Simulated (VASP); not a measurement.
# KTaO₃: relaxation of the cell

KTaO₃, Pm-3m (no. 221), 5 atoms in the cell. PBEsol; PAW potentials Ta_pv, K_sv, O (PBE set).

## Input

INCAR.step1:
```
SYSTEM = KTaO3
PREC = Accurate ; ENCUT = 720
EDIFF = 1E-8 ; ISMEAR = 0
SIGMA = 0.02 ; LREAL = .False.
LASPH = .True. ; ALGO = Normal
NELM = 120 ; LWAVE = .False.
LCHARG = .False. ; GGA = PS
IBRION = 2 ; ISIF = 3
NSW = 60 ; EDIFFG = -0.005
KPAR = 4
```

INCAR.step2, as INCAR.step1 but for:
```
- IBRION = 2
- EDIFFG = -0.005
+ IBRION = 1
+ EDIFFG = -0.001
```

KPOINTS:
```
k-points
0
Gamma
  8 8 8
```

POSCAR.step1:
```
KTaO3
1.0
    3.9883000000      0.0000000000      0.0000000000
    0.0000000000      3.9883000000      0.0000000000
    0.0000000000      0.0000000000      3.9883000000
Ta K O
1 1 3
Direct
    0.0000000000      0.0000000000      0.0000000000
    0.5000000000      0.5000000000      0.5000000000
    0.0000000000      0.0000000000      0.5000000000
    0.0000000000      0.5000000000      0.0000000000
    0.5000000000      0.0000000000      0.0000000000
```

Commands (each step's output is kept before the next begins):
```
cat potpaw_PBE.64/Ta_pv/POTCAR potpaw_PBE.64/K_sv/POTCAR potpaw_PBE.64/O/POTCAR > POTCAR
cp INCAR.step1 INCAR
cp POSCAR.step1 POSCAR
mpirun -np 4 vasp_std > vasp.out
cp CONTCAR POSCAR
cp INCAR.step2 INCAR
mpirun -np 4 vasp_std > vasp.out
```

## Result

- Volume (A^3): 63.478
- Pressure left (GPa): 0.00
- Ionic steps: 4
- SCF steps in all: 52

Ionic steps:

| Step | Energy (eV) | Volume (A^3/atom) | Pressure (GPa) | SCF steps |
|---|---|---|---|---|
| 1 | -42.93795 | 12.6880 | 0.12 | 17 |
| 2 | -42.93793 | 12.7061 | -0.17 | 9 |
| 3 | -42.93796 | 12.6956 | 0.00 | 9 |
| 4 | -42.93803 | 12.6956 | 0.00 | 17 |

The volume after each pass is 12.6956, 12.6956 A^3/atom.

VASP 6.6.1 took 69 s on 4 cores (Intel Xeon 6975P-C (Granite Rapids)), a shared host.
